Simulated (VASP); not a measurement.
# Y3Mg (P1) in VASP: further runs

The runs below take Y3Mg through single point, with PBEsol.

Program: VASP 6.6.1. These are calculated values, not measurements. Logs are shortened: lines on timing, memory, paths and dates and some standing lists are left out, and cuts for length are marked.

### 1 The cell of the first run

The typed cell holds 4 atoms: a = 5.532 Å, b = 5.532 Å, c = 5.532 Å, α = 60.00°, β = 60.00°, γ = 60.00°.

### 2 Single point, PBEsol

INCAR

```
PREC     = Accurate       # precision mode
ENCUT    = 520            # plane-wave cutoff, eV
EDIFF    = 1E-7           # SCF threshold, eV
ISMEAR   = -1             # smearing method
SIGMA    = 0.15           # smearing width, eV
LREAL    = False          # projectors in reciprocal space
LASPH    = True           # aspherical terms in the spheres
NELM     = 60             # most SCF steps
ALGO     = Normal         # electronic algorithm
ISIF     = 2              # what is computed and relaxed
LWAVE    = False          # write WAVECAR
LCHARG   = True           # write CHGCAR
GGA      = PS             # functional
LELF     = True           # ELF
LVHAR    = True         
NBANDS   = 26             # bands
```

KPOINTS

```
Automatic mesh
0
Gamma
  4 4 4
```

POSCAR

```
Y3Mg
1.0
    0.0000000000      3.9120081681      3.9120081681
    3.9120081681      0.0000000000      3.9120081681
    3.9120081681      3.9120081681      0.0000000000
Y Mg
3 1
Direct
    0.4820800000      0.5417000000      0.4738500000
    0.2523700000      0.2298300000      0.2552200000
    0.7422900000      0.7479300000      0.7612900000
    0.0019700000      0.9986100000      0.9902500000
```

Potentials or basis: VASP PAW PBE potentials, release 64 (Y_sv, Mg).

On the command line:

```bash
$ cat potpaw_PBE.64/Y_sv/POTCAR potpaw_PBE.64/Mg/POTCAR > POTCAR
$ mpirun -np 1 vasp_std > vasp.out
```

OUTCAR:

```text
PREC = Accurate
   ENCUT = 520
   EDIFF = 1E-7
   ISMEAR = -1
   LREAL = False
   LASPH = True
   NELM = 60
   ISIF = 2
   GGA = PS

 ion  position               nearest neighbor table
   1  0.482  0.542  0.474-   2 3.11   3 3.22   3 3.35   3 3.41   2 3.45   2 3.49   2 3.54   3 3.59
                             4 3.77   4 3.81   4 3.83   4 4.01
   2  0.252  0.230  0.255-   1 3.11   4 3.32   4 3.37   4 3.39   1 3.45   4 3.47   1 3.49   1 3.54
                             3 3.82   3 3.88   3 3.90   3 3.93   3 3.94   3 4.01
   3  0.742  0.748  0.761-   1 3.22   4 3.34   4 3.35   1 3.35   4 3.39   1 3.41   4 3.48   1 3.59
                             2 3.82   2 3.88   2 3.90   2 3.93   2 3.94   2 4.01
   4  0.002  0.999  0.990-   2 3.32   3 3.34   3 3.35   2 3.37   3 3.39   2 3.39   2 3.47   3 3.48
                             1 3.77   1 3.81   1 3.83   1 4.01

  LATTYP: Found a face centered cubic cell.
 ALAT       =     7.8240163362

  Lattice vectors:

 A1 = (   0.0000000000,   3.9120081681,   3.9120081681)
 A2 = (   3.9120081681,   0.0000000000,   3.9120081681)
 A3 = (   3.9120081681,   3.9120081681,   0.0000000000)

Analysis of symmetry for initial positions (statically):
=====================================================================
 Subroutine PRICEL returns:
 Original cell was already a primitive cell.

 Routine SETGRP: Setting up the symmetry group for a
 face centered cubic supercell.

 Subroutine GETGRP returns: Found  1 space group operations
 (whereof  1 operations were pure point group operations)
 out of a pool of 48 trial point group operations.

The static configuration has the point symmetry C_1 .

Analysis of symmetry for dynamics (positions and initial velocities):
=====================================================================
 Subroutine PRICEL returns:
 Original cell was already a primitive cell.

 Routine SETGRP: Setting up the symmetry group for a
 face centered cubic supercell.

 Subroutine GETGRP returns: Found  1 space group operations
 (whereof  1 operations were pure point group operations)
 out of a pool of 48 trial point group operations.

The dynamic configuration has the point symmetry C_1 .

 Subroutine INISYM returns: Found  1 space group operations
 (whereof  1 operations are pure point group operations),
 and found     1 'primitive' translations

[... 94 lines left out ...]
   LSORBIT =      F    spin-orbit coupling
   LASPH  =      T    aspherical Exc in radial PAW
   ENCUT  =  520.0 eV  38.22 Ry    6.18 a.u.  10.29 10.29 10.29*2*pi/ulx,y,z
   NELM   =     60;   NELMIN=  2; NELMDL= -5     # of ELM steps
   EDIFF  = 0.1E-06   stopping-criterion for ELM
   LREAL  =      F    real-space projection
   EDIFFG = 0.1E-05   stopping-criterion for IOM
   NSW    =      0    number of steps for IOM
   IBRION =     -1    ionic relax: 0-MD 1-quasi-New 2-CG
   NFREE  =      0    steps in history (QN), initial steepest desc. (CG)
   ISIF   =      2    stress and relaxation
   ISYM   =      2    0-nonsym 1-usesym 2-fastsym
   POTIM  = 0.5000    time-step for ionic-motion
   TEBEG  =    0.0;   TEEND  =   0.0 temperature during run
   PSTRESS=    0.0 pullay stress
   NELECT =      35.0000    total number of electrons
   NUPDOWN=      -1.0000    fix difference up-down
   EMIN   =  10.00;   EMAX   =-10.00  energy-range for DOS
   EFERMI =   0.00;   METHOD = LEGACY
   ISMEAR =    -1;   SIGMA  =   0.15  broadening in eV -4-tet -1-fermi 0-gaus
   EFERMI_NEDOS =   21; number of points for ismear=-14 and -15
   IALGO  =     38    algorithm
   IMIX   =      4    mixing-type and parameters
     AMIX     =   0.40;   BMIX     =  1.00
     AMIX_MAG =   1.60;   BMIX_MAG =  1.00
  volume/ion in A,a.u.               =      29.93       202.01
  Fermi-wavevector in a.u.,A,eV,Ry     =   1.086478  2.053146 16.060797  1.180435
  Thomas-Fermi vector in A             =   2.222616
   LORBIT       =      0    0 simple, 1 ext, 2 COOP (PROOUT), +10 PAW based schemes
   GGA     = PS    functional components
   LHFCALC =     F    Hartree Fock is set to
   AEXX    =    0.0000 exact exchange contribution
   IVDW    =     0    specifies the selected vdW correction
   LEPSILON=     F    determine dielectric tensor
   LRPA    =     F    only Hartree local field effects (RPA)
 non-spin polarized calculation
  energy-cutoff  :      520.00
  volume of cell :      119.74
 maximum number of plane-waves:      3250
 NGX is ok and might be reduce to    42
   NGX = 21   NGY = 21   NGZ = 21

 number of electron      35.0000000 magnetization

 Free energy of the ion-electron system (eV)
  ---------------------------------------------------
  ext. energy  EPLUGINS =         0.00000000
  ---------------------------------------------------
  free energy    TOTEN  =       -22.03480568 eV

  energy without entropy =      -21.62212083  energy(sigma->0) =      -21.82846325

 E-fermi :   2.8904     XC(G=0):  -9.3895

 val. band max:        2.8654607089   @ k =   0.5000   0.5000   0.5000
 cond. band min:       2.9092196172   @ k =   0.0000   0.2500   0.0000
 fundamental gap:      0.0437589084
 Fermi energy:         2.8904117039

 k-point     1 :       0.0000    0.0000    0.0000
  band No.  band energies     occupation
      1     -39.8379      2.00000
      2     -39.7682      2.00000
      3     -39.6891      2.00000
      4     -20.0914      2.00000
      5     -20.0146      2.00000
      6     -19.9175      2.00000
[... 685 lines left out ...]
     25       6.0032      0.00000
     26       6.2048      0.00000

 [... further k-points ...]

------------------------ aborting loop because EDIFF is reached ----------------------------------------

  FORCE on cell =-STRESS in cart. coord.  units (eV):
  Direction    XX          YY          ZZ          XY          YZ          ZX
  --------------------------------------------------------------------------------------
  -------------------------------------------------------------------------------------
  Total       -0.8747673     -1.1266959     -1.0185357     -0.1207364     -0.3505348      0.0877954
  in kB      -11.7050660    -15.0760660    -13.6287984     -1.6155466     -4.6904280      1.1747700
  external PRESSURE =     -13.4699768 kB  Pullay stress =       0.0000000 kB

 VOLUME and BASIS-vectors are now :
 -----------------------------------------------------------------------------
  energy-cutoff  :      520.00
  volume of cell :      119.74
      direct lattice vectors                 reciprocal lattice vectors
     0.000000000  3.912008168  3.912008168    -0.127811594  0.127811594  0.127811594
     3.912008168  0.000000000  3.912008168     0.127811594 -0.127811594  0.127811594
     3.912008168  3.912008168  0.000000000     0.127811594  0.127811594 -0.127811594

 POSITION                                       TOTAL-FORCE (eV/Angst)
 -----------------------------------------------------------------------------------
      3.97284      3.73961      4.00504        -0.254277      0.673223     -0.535023
      1.89752      1.98570      1.88637         0.309963     -0.464309      0.432096
      5.90408      5.88202      5.82975        -0.137190     -0.352240      0.251365
      7.78044      3.88157      3.91428         0.081505      0.143327     -0.148438
 -----------------------------------------------------------------------------------
    total drift:                                0.000053     -0.000075      0.000074

  FREE ENERGIE OF THE ION-ELECTRON SYSTEM (eV)
  ---------------------------------------------------
  free  energy   TOTEN  =       -22.0348056767 eV

  energy  without entropy=      -21.6221208291  energy(sigma->0) =      -21.82846325
```

OSZICAR:

```text
N       E                     dE             d eps       ncg     rms          rms(c)
DAV:   1     0.163485486124E+03    0.16349E+03   -0.16898E+04  1904   0.123E+03
DAV:   2    -0.564327905393E+01   -0.16913E+03   -0.16414E+03  2190   0.295E+02
DAV:   3    -0.220508973984E+02   -0.16408E+02   -0.16016E+02  3580   0.507E+01
DAV:   4    -0.227942699312E+02   -0.74337E+00   -0.74100E+00  2406   0.122E+01
DAV:   5    -0.228217958441E+02   -0.27526E-01   -0.27514E-01  2892   0.198E+00    0.382E+01
DAV:   6    -0.221215237063E+02    0.70027E+00   -0.12791E+00  2022   0.485E+00    0.234E+01
DAV:   7    -0.220593871217E+02    0.62137E-01   -0.14045E+00  2804   0.537E+00    0.243E+00
DAV:   8    -0.220355961321E+02    0.23791E-01   -0.28766E-01  2336   0.227E+00    0.742E-01
DAV:   9    -0.220350131552E+02    0.58298E-03   -0.17482E-02  2984   0.838E-01    0.262E-01
DAV:  10    -0.220349149506E+02    0.98205E-04   -0.41395E-03  2210   0.408E-01    0.931E-02
DAV:  11    -0.220348063342E+02    0.10862E-03   -0.11083E-03  2068   0.152E-01    0.241E-02
DAV:  12    -0.220348062334E+02    0.10083E-06   -0.55126E-05  2468   0.422E-02    0.128E-02
DAV:  13    -0.220348063295E+02   -0.96089E-07   -0.58340E-06  2616   0.137E-02    0.864E-03
DAV:  14    -0.220348054799E+02    0.84958E-06   -0.15002E-06  2294   0.820E-03    0.156E-03
DAV:  15    -0.220348056947E+02   -0.21478E-06   -0.16674E-07  1396   0.295E-03    0.879E-04
DAV:  16    -0.220348056767E+02    0.17953E-07   -0.42521E-08  1170   0.121E-03
   1 F= -.22034806E+02 E0= -.21828463E+02  d E =-.412685E+00
```

Run time: 5.5 min. Hardware: 1 thread of Intel Xeon 8259CL, shared host; peak memory 0.33 GiB.

What came out:

- Free energy: -22.0348 eV
- Pressure: -1.3 GPa
- Largest force: 0.897 eV/Å
- Band gap on the k mesh: zero (an odd number of electrons rules out a gap without spin polarisation)

Forces on the atoms (eV/Å):
```
Y   -0.254  0.673 -0.535
Y    0.310 -0.464  0.432
Y   -0.137 -0.352  0.251
Mg   0.082  0.143 -0.148
```

Caveat: the PAW data sets were made with another functional, which shifts forces and pressure a little.

### 3 Single point, PBEsol

This run uses another cell than the first one, of 30.08 Å³/atom.

INCAR

```
SYSTEM = Y3Mg
PREC = Accurate ; ENCUT = 520
EDIFF = 1E-6 ; ISMEAR = -1
SIGMA = 0.15 ; LREAL = .False.
LASPH = .True. ; NELM = 80
ALGO = Normal ; ISIF = 2
LWAVE = .False. ; LCHARG = .False.
GGA = PS ; NBANDS = 26
```

KPOINTS

```
regular mesh
0
Gamma
  4 4 4
  0 0 0
```

POSCAR

```
Y3Mg
1.0
    0.0000000000      3.9185500000      3.9185500000
    3.9185500000      0.0000000000      3.9185500000
    3.9185500000      3.9185500000      0.0000000000
Y Mg
3 1
Direct
    0.4820800000      0.5417000000      0.4738500000
    0.2523700000      0.2298300000      0.2552200000
    0.7422900000      0.7479300000      0.7612900000
    0.0019700000      0.9986100000      0.9902500000
```

Potentials or basis: VASP PAW PBE potentials, release 64 (Y_sv, Mg).

On the command line:

```bash
$ cat potpaw_PBE.64/Y_sv/POTCAR potpaw_PBE.64/Mg/POTCAR > POTCAR
$ mpirun -np 1 vasp_std > vasp.out
```

OUTCAR:

```text
SYSTEM = Y3Mg
   PREC = Accurate
   ENCUT = 520
   EDIFF = 1E-6
   ISMEAR = -1
   LREAL = .False.
   LASPH = .True.
   NELM = 80
   ISIF = 2
   GGA = PS

 ion  position               nearest neighbor table
   1  0.482  0.542  0.474-   2 3.11   3 3.23   3 3.35   3 3.42   2 3.45   2 3.50   2 3.54   3 3.59
                             4 3.78   4 3.82   4 3.83
   2  0.252  0.230  0.255-   1 3.11   4 3.33   4 3.38   4 3.39   1 3.45   4 3.48   1 3.50   1 3.54
                             3 3.82   3 3.89   3 3.90   3 3.94   3 3.95   3 4.01
   3  0.742  0.748  0.761-   1 3.23   4 3.35   4 3.35   1 3.35   4 3.39   1 3.42   4 3.49   1 3.59
                             2 3.82   2 3.89   2 3.90   2 3.94   2 3.95   2 4.01
   4  0.002  0.999  0.990-   2 3.33   3 3.35   3 3.35   2 3.38   3 3.39   2 3.39   2 3.48   3 3.49
                             1 3.78   1 3.82   1 3.83

  LATTYP: Found a face centered cubic cell.
 ALAT       =     7.8371000000

  Lattice vectors:

 A1 = (   0.0000000000,   3.9185500000,   3.9185500000)
 A2 = (   3.9185500000,   0.0000000000,   3.9185500000)
 A3 = (   3.9185500000,   3.9185500000,   0.0000000000)

Analysis of symmetry for initial positions (statically):
=====================================================================
 Subroutine PRICEL returns:
[... 179 lines left out ...]
 fundamental gap:      0.0408896478
 Fermi energy:         2.8666028553

 k-point     1 :       0.0000    0.0000    0.0000
  band No.  band energies     occupation
      1     -39.8732      2.00000
      2     -39.8055      2.00000
      3     -39.7266      2.00000
      4     -20.1217      2.00000
      5     -20.0460      2.00000
      6     -19.9504      2.00000
[... 685 lines left out ...]
     25       5.9673      0.00000
     26       6.1651      0.00000

 [... further k-points ...]

------------------------ aborting loop because EDIFF is reached ----------------------------------------

  FORCE on cell =-STRESS in cart. coord.  units (eV):
  Direction    XX          YY          ZZ          XY          YZ          ZX
  --------------------------------------------------------------------------------------
  -------------------------------------------------------------------------------------
  Total       -1.0265618     -1.2760233     -1.1684038     -0.1219139     -0.3521604      0.0886258
  in kB      -13.6675138    -16.9888119    -15.5559794     -1.6231460     -4.6886191      1.1799527
  external PRESSURE =     -15.4041017 kB  Pullay stress =       0.0000000 kB

 VOLUME and BASIS-vectors are now :
 -----------------------------------------------------------------------------
  energy-cutoff  :      520.00
  volume of cell :      120.34
      direct lattice vectors                 reciprocal lattice vectors
     0.000000000  3.918550000  3.918550000    -0.127598219  0.127598219  0.127598219
     3.918550000  0.000000000  3.918550000     0.127598219 -0.127598219  0.127598219
     3.918550000  3.918550000  0.000000000     0.127598219  0.127598219 -0.127598219

 POSITION                                       TOTAL-FORCE (eV/Angst)
 -----------------------------------------------------------------------------------
      3.97948      3.74586      4.01173        -0.252747      0.669576     -0.532365
      1.90069      1.98902      1.88952         0.307019     -0.461301      0.428928
      5.91395      5.89185      5.83950        -0.134171     -0.350561      0.250489
      7.79345      3.88806      3.92082         0.079899      0.142285     -0.147053
 -----------------------------------------------------------------------------------
    total drift:                                0.000240     -0.000220      0.000110

  FREE ENERGIE OF THE ION-ELECTRON SYSTEM (eV)
  ---------------------------------------------------
  free  energy   TOTEN  =       -22.0294713909 eV

  energy  without entropy=      -21.6144310482  energy(sigma->0) =      -21.82195122
```

It took 4.5 min on 1 thread of Intel Xeon 8259CL, shared host; peak memory 0.33 GiB.

What came out:

```yaml
Free_energy: -22.0295 eV
Pressure: -1.5 GPa
Largest_force: 0.892 eV/Å
Band_gap_on_the_k_mesh: zero (an odd number of electrons rules out a gap without spin polarisation)
```

Forces on the atoms (eV/Å):
```
Y   -0.253  0.670 -0.532
Y    0.307 -0.461  0.429
Y   -0.134 -0.351  0.250
Mg   0.080  0.142 -0.147
```

Stress tensor (GPa, compression positive):
```
-1.37 -0.16  0.12
-0.16 -1.70 -0.47
 0.12 -0.47 -1.56
```

Caveat: the PAW data sets were made with another functional, which shifts forces and pressure a little.

(Part 1 of 2 ends here.)

The gap in the log of VASP goes by the Fermi energy; the results here count the filled bands.